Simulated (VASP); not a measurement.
# CaSi3F2 (an interface model) in VASP: single point with r2SCAN

Aim: the single point of CaSi3F2 (an interface model) with r2SCAN.

All numbers are computed with VASP 6.6.1; they aren't measurements. Logs are shortened: lines on timing, memory, paths and dates and some standing lists are left out, and cuts for length are marked.

## Step 1: Starting point

The cell holds a interface, 12 atoms: a = 3.849 Å, b = 3.849 Å, c = 18.197 Å, α = 90.00°, β = 90.00°, γ = 120.00°.

## Step 2: Single point, r2SCAN

Contents of POSCAR:

```
CaSi3F2
1.0
    3.8492788677      0.0000000000      0.0000000000
   -1.9246394338      3.3335732857      0.0000000000
    0.0000000000      0.0000000000     18.1973299195
Si F Ca
6 4 2
Direct
    0.3333333333      0.6666666667      0.0736577887
    0.0000000000      1.0000000000      0.1105209886
    0.0000000000      1.0000000000      0.2436346047
   -0.3333333333      1.3333333333      0.2853917681
   -0.3333333333      1.3333333333      0.4185053842
   -0.6666666667      1.6666666667      0.4553685841
   -0.6666666667      1.6666666667      0.6358908544
   -0.3333333333      1.3333333333      0.7226843596
   -1.0000000000      2.0000000000      0.8063420132
   -0.6666666667      1.6666666667      0.8931355184
   -1.0000000000      1.0000000000      0.6790333663
   -1.3333333333      1.3333333333      0.8499930065
```

Contents of INCAR.step1:

```
SYSTEM = CaSi3F2
ALGO = Normal
EDIFF = 1E-4
ENCUT = 520
GGA = PE
ISMEAR = 0
LASPH = .TRUE.
LCHARG = .FALSE.
LREAL = .FALSE.
LWAVE = .TRUE.
NBANDS = 48
NELM = 100
PREC = Accurate
SIGMA = 0.05
```

Contents of INCAR.step2:

```
SYSTEM = CaSi3F2
ALGO = Normal
EDIFF = 1E-6
ENCUT = 520
ISIF = 2
ISMEAR = 0
ISTART = 1
LASPH = .TRUE.
LCHARG = .TRUE.
LELF = .TRUE.
LMIXTAU = .TRUE.
LREAL = .FALSE.
LVHAR = .TRUE.
LWAVE = .FALSE.
METAGGA = R2SCAN
NBANDS = 48
NELM = 100
PREC = Accurate
SIGMA = 0.05
```

Contents of KPOINTS:

```
k-points
0
G
  9 9 2
  0 0 0
```

Potentials or basis: VASP PAW PBE potentials, release 64 (Si, F, Ca_sv).

Launch:

```console
> cat potpaw_PBE.64/Si/POTCAR potpaw_PBE.64/F/POTCAR potpaw_PBE.64/Ca_sv/POTCAR > POTCAR
> cp INCAR.step1 INCAR
> mpirun -np 1 vasp_std > vasp.out
> cp INCAR.step2 INCAR
> mpirun -np 1 vasp_std > vasp.out
```

OUTCAR:

```text
SYSTEM = CaSi3F2
   EDIFF = 1E-6
   ENCUT = 520
   ISIF = 2
   ISMEAR = 0
   ISTART = 1
   LASPH = .TRUE.
   LREAL = .FALSE.
   METAGGA = R2SCAN
   NELM = 100
   PREC = Accurate

 ion  position               nearest neighbor table
   1  0.333  0.667  0.074-   2 2.32   2 2.32   2 2.32
   2  0.000  0.000  0.111-   1 2.32   1 2.32   1 2.32   3 2.42
   3  0.000  0.000  0.244-   4 2.35   4 2.35   4 2.35   2 2.42
   4  0.667  0.333  0.285-   3 2.35   3 2.35   3 2.35   5 2.42
   5  0.667  0.333  0.419-   6 2.32   6 2.32   6 2.32   4 2.42
   6  0.333  0.667  0.455-   5 2.32   5 2.32   5 2.32
   7  0.333  0.667  0.636-  11 2.36  11 2.36  11 2.36
   8  0.667  0.333  0.723-  12 2.32  11 2.36  11 2.36  11 2.36
   9  0.000  0.000  0.806-  11 2.32  12 2.36  12 2.36  12 2.36
  10  0.333  0.667  0.893-  12 2.36  12 2.36  12 2.36
  11  0.000  0.000  0.679-   9 2.32   7 2.36   7 2.36   7 2.36   8 2.36   8 2.36   8 2.36
  12  0.667  0.333  0.850-   8 2.32  10 2.36  10 2.36  10 2.36   9 2.36   9 2.36   9 2.36

  LATTYP: Found a hexagonal cell.
 ALAT       =     3.8492788677
 C/A-ratio  =     4.7274646875

  Lattice vectors:

 A1 = (   3.8492788677,   0.0000000000,   0.0000000000)
 A2 = (  -1.9246394338,   3.3335732857,   0.0000000000)
 A3 = (   0.0000000000,   0.0000000000,  18.1973299195)

Analysis of symmetry for initial positions (statically):
=====================================================================
 Subroutine PRICEL returns:
 Original cell was already a primitive cell.

 Routine SETGRP: Setting up the symmetry group for a
 hexagonal supercell.

 Subroutine GETGRP returns: Found 12 space group operations
 (whereof  6 operations were pure point group operations)
 out of a pool of 24 trial point group operations.

The static configuration has the point symmetry C_3v.
 The point group associated with its full space group is D_3d.

Analysis of symmetry for dynamics (positions and initial velocities):
=====================================================================
 Subroutine PRICEL returns:
 Original cell was already a primitive cell.

 Routine SETGRP: Setting up the symmetry group for a
 hexagonal supercell.

 Subroutine GETGRP returns: Found 12 space group operations
 (whereof  6 operations were pure point group operations)
 out of a pool of 24 trial point group operations.

The dynamic configuration has the point symmetry C_3v.
 The point group associated with its full space group is D_3d.

 Subroutine INISYM returns: Found 12 space group operations
 (whereof  6 operations are pure point group operations),
 and found     1 'primitive' translations

----------------------------------------------------------------------------------------

                                     Primitive cell

  volume of cell :     233.5055

  direct lattice vectors                    reciprocal lattice vectors
     3.849278868  0.000000000  0.000000000     0.259788920  0.149989203  0.000000000
    -1.924639434  3.333573286  0.000000000     0.000000000  0.299978406  0.000000000
     0.000000000  0.000000000 18.197329919     0.000000000  0.000000000  0.054953117

  length of vectors
     3.849278868  3.849278868 18.197329919     0.299978406  0.299978406  0.054953117

  position of ions in fractional coordinates (direct lattice)
     0.333333333  0.666666667  0.073657789
     0.000000000  0.000000000  0.110520989
     0.000000000  0.000000000  0.243634605
     0.666666667  0.333333333  0.285391768
     0.666666667  0.333333333  0.418505384
     0.333333333  0.666666667  0.455368584
     0.333333333  0.666666667  0.635890854
     0.666666667  0.333333333  0.722684360
     0.000000000  0.000000000  0.806342013
     0.333333333  0.666666667  0.893135518
     0.000000000  0.000000000  0.679033366
     0.666666667  0.333333333  0.849993007

  ion indices of the primitive-cell ions
   primitive index   ion index
                 1           1
                 2           2
                 3           3
                 4           4
                 5           5
                 6           6
                 7           7
                 8           8
                 9           9
                10          10
                11          11
                12          12

----------------------------------------------------------------------------------------

 KPOINTS: k-points

Automatic generation of k-mesh.
 Grid dimensions read from file:
 generate k-points for:    9    9    2

 Generating k-lattice:

  Cartesian coordinates                     Fractional coordinates (reciprocal lattice)
     0.028865436  0.016665467  0.000000000     0.111111111 -0.000000000  0.000000000
     0.000000000  0.033330934  0.000000000     0.000000000  0.111111111  0.000000000
     0.000000000  0.000000000  0.027476558     0.000000000  0.000000000  0.500000000

  Length of vectors
     0.033330934  0.033330934  0.027476558

  Shift w.r.t. Gamma in fractional coordinates (k-lattice)
     0.000000000  0.000000000  0.000000000

 Subroutine IBZKPT returns following result:
 ===========================================

 Found     24 irreducible k-points:

 Following reciprocal coordinates:
            Coordinates               Weight
  0.000000  0.000000  0.000000      1.000000
  0.111111  0.000000  0.000000      6.000000
  0.222222 -0.000000  0.000000      6.000000
  0.333333 -0.000000  0.000000      6.000000
  0.444444 -0.000000  0.000000      6.000000
  0.111111  0.111111  0.000000      6.000000
[... 16 lines left out ...]
  0.333333  0.222222  0.500000     12.000000
  0.333333  0.333333  0.500000      2.000000
   k-points           NKPTS =     24   k-points in BZ     NKDIM =     24   number of bands    NBANDS=     48
   number of dos      NEDOS =    301   number of ions     NIONS =     12
   total plane-waves  NPLWV = 126000
   dimension x,y,z NGX =    30 NGY =   30 NGZ =  140
   dimension x,y,z NGXF=    60 NGYF=   60 NGZF=  280
   ions per type =               6   4   2
   NGX,Y,Z   is equivalent  to a cutoff of  12.96, 12.96, 12.79 a.u.
   NGXF,Y,Z  is equivalent  to a cutoff of  25.91, 25.91, 25.58 a.u.
 SYSTEM =  CaSi3F2
   PREC   = accura    normal or accurate (medium, high low for compatibility)
   ISTART =      1    job   : 0-new  1-cont  2-samecut
   ICHARG =      0    charge: 1-file 2-atom 10-const
   ISPIN  =      1    spin polarized calculation?
   LNONCOLLINEAR =      F non collinear calculations
   LSORBIT =      F    spin-orbit coupling
   LASPH  =      T    aspherical Exc in radial PAW
   ENCUT  =  520.0 eV  38.22 Ry    6.18 a.u.   7.16  7.16 33.83*2*pi/ulx,y,z
   NELM   =    100;   NELMIN=  2; NELMDL=  0     # of ELM steps
   EDIFF  = 0.1E-05   stopping-criterion for ELM
   LREAL  =      F    real-space projection
   EDIFFG = 0.1E-04   stopping-criterion for IOM
   NSW    =      0    number of steps for IOM
   IBRION =     -1    ionic relax: 0-MD 1-quasi-New 2-CG
   NFREE  =      0    steps in history (QN), initial steepest desc. (CG)
   ISIF   =      2    stress and relaxation
   ISYM   =      2    0-nonsym 1-usesym 2-fastsym
   POTIM  = 0.5000    time-step for ionic-motion
   TEBEG  =    0.0;   TEEND  =   0.0 temperature during run
   PSTRESS=    0.0 pullay stress
   NELECT =      72.0000    total number of electrons
   NUPDOWN=      -1.0000    fix difference up-down
   EMIN   =  10.00;   EMAX   =-10.00  energy-range for DOS
   EFERMI =   0.00;   METHOD = LEGACY
   ISMEAR =     0;   SIGMA  =   0.05  broadening in eV -4-tet -1-fermi 0-gaus
   EFERMI_NEDOS =   21; number of points for ismear=-14 and -15
   IALGO  =     38    algorithm
   IMIX   =      4    mixing-type and parameters
     AMIX     =   0.40;   BMIX     =  1.00
     AMIX_MAG =   1.60;   BMIX_MAG =  1.00
  volume/ion in A,a.u.               =      19.46       131.31
  Fermi-wavevector in a.u.,A,eV,Ry     =   1.105995  2.090028 16.642997  1.223226
  Thomas-Fermi vector in A             =   2.242490
   LORBIT       =      0    0 simple, 1 ext, 2 COOP (PROOUT), +10 PAW based schemes
   METAGGA = R2SCAN    functional components
   LHFCALC =     F    Hartree Fock is set to
   AEXX    =    0.0000 exact exchange contribution
   IVDW    =     0    specifies the selected vdW correction
   LEPSILON=     F    determine dielectric tensor
   LRPA    =     F    only Hartree local field effects (RPA)
 non-spin polarized calculation
 Gauss-broadening in eV      SIGMA  =   0.05
  energy-cutoff  :      520.00
  volume of cell :      233.51
 maximum number of plane-waves:      6342
 NGX is ok and might be reduce to    30
   NGX = 15   NGY = 15   NGZ = 67

 number of electron      71.9999986 magnetization

 Free energy of the ion-electron system (eV)
  ---------------------------------------------------
  ext. energy  EPLUGINS =         0.00000000
  ---------------------------------------------------
  free energy    TOTEN  =      -101.15747217 eV

  energy without entropy =     -101.15051220  energy(sigma->0) =     -101.15399219

 E-fermi :   3.2858     XC(G=0):  -9.2149

 val. band max:        3.2697927495   @ k =   0.4444   0.1111   0.0000
 cond. band min:       3.3133097514   @ k =   0.2222   0.2222   0.5000
 fundamental gap:      0.0435170019
 Fermi energy:         3.2858494392

 k-point     1 :       0.0000    0.0000    0.0000
  band No.  band energies     occupation
      1     -38.1860      2.00000
      2     -38.1666      2.00000
      3     -21.9703      2.00000
      4     -21.4241      2.00000
      5     -20.9977      2.00000
      6     -20.8901      2.00000
[... 40 lines left out ...]
     47       7.5938      0.00000
     48       7.9735      0.00000
[... 1171 lines left out ...]
     47       9.3587      0.00000
     48       9.4161      0.00000

------------------------ aborting loop because EDIFF is reached ----------------------------------------

  FORCE on cell =-STRESS in cart. coord.  units (eV):
  Direction    XX          YY          ZZ          XY          YZ          ZX
  --------------------------------------------------------------------------------------
  -------------------------------------------------------------------------------------
  Total       -2.6536264     -2.6536264      0.2027546     -0.0000000     -0.0000000      0.0000000
  in kB      -18.2076254    -18.2076254      1.3911833     -0.0000000     -0.0000000      0.0000000
  external PRESSURE =     -11.6746892 kB  Pullay stress =       0.0000000 kB

 VOLUME and BASIS-vectors are now :
 -----------------------------------------------------------------------------
  energy-cutoff  :      520.00
  volume of cell :      233.51
      direct lattice vectors                 reciprocal lattice vectors
     3.849278868  0.000000000  0.000000000     0.259788920  0.149989203  0.000000000
    -1.924639434  3.333573286  0.000000000     0.000000000  0.299978406  0.000000000
     0.000000000  0.000000000 18.197329919     0.000000000  0.000000000  0.054953117

 POSITION                                       TOTAL-FORCE (eV/Angst)
 -----------------------------------------------------------------------------------
     -0.00000      2.22238      1.34038         0.000000     -0.000000      0.021385
      0.00000      0.00000      2.01119        -0.000000      0.000000     -0.016027
      0.00000      0.00000      4.43350        -0.000000      0.000000      0.002721
      1.92464      1.11119      5.19337         0.000000     -0.000000     -0.002721
      1.92464      1.11119      7.61568         0.000000     -0.000000      0.016027
     -0.00000      2.22238      8.28649        -0.000000      0.000000     -0.021385
     -0.00000      2.22238     11.57152         0.000000      0.000000     -0.032009
      1.92464      1.11119     13.15093        -0.000000     -0.000000     -0.016937
      0.00000      0.00000     14.67327         0.000000     -0.000000      0.016937
     -0.00000      2.22238     16.25268        -0.000000     -0.000000      0.032009
      0.00000      0.00000     12.35659        -0.000000     -0.000000     -0.076223
      1.92464      1.11119     15.46760        -0.000000     -0.000000      0.076223
 -----------------------------------------------------------------------------------
    total drift:                                0.000000     -0.000000      0.000325

  FREE ENERGIE OF THE ION-ELECTRON SYSTEM (eV)
  ---------------------------------------------------
  free  energy   TOTEN  =      -101.1574721695 eV

  energy  without entropy=     -101.1505122013  energy(sigma->0) =     -101.15399219
```

Wall time 13 min (1 thread of Intel Xeon 6975P-C (Granite Rapids), shared host); peak memory 0.5 GiB.

What came out:

* Free energy: -101.1575 eV
* Pressure: -1.2 GPa
* Largest force: 0.076 eV/Å
* Band gap on the k mesh: none (metal or under the smearing width)

Forces on the atoms (eV/Å):
```
Si   0.000  0.000  0.021
Si   0.000  0.000 -0.016
Si   0.000  0.000  0.003
Si   0.000  0.000 -0.003
Si   0.000  0.000  0.016
Si   0.000  0.000 -0.021
F    0.000  0.000 -0.032
F    0.000  0.000 -0.017
F    0.000  0.000  0.017
F    0.000  0.000  0.032
Ca   0.000  0.000 -0.076
Ca   0.000  0.000  0.076
```

Levels at points of the mesh, in eV from the Fermi level:
```csv
k point,band 34,band 35,band 36,band 37,band 38,band 39
"(0.00, 0.00, 0.00)",-0.62,-0.51,-0.51,1.02,1.86,2.72
"(0.00, 0.00, 0.50)",-0.64,-0.51,-0.51,1.05,1.86,2.75
```

Caveat: the PAW data sets were made with another functional, which shifts forces and pressure a little.
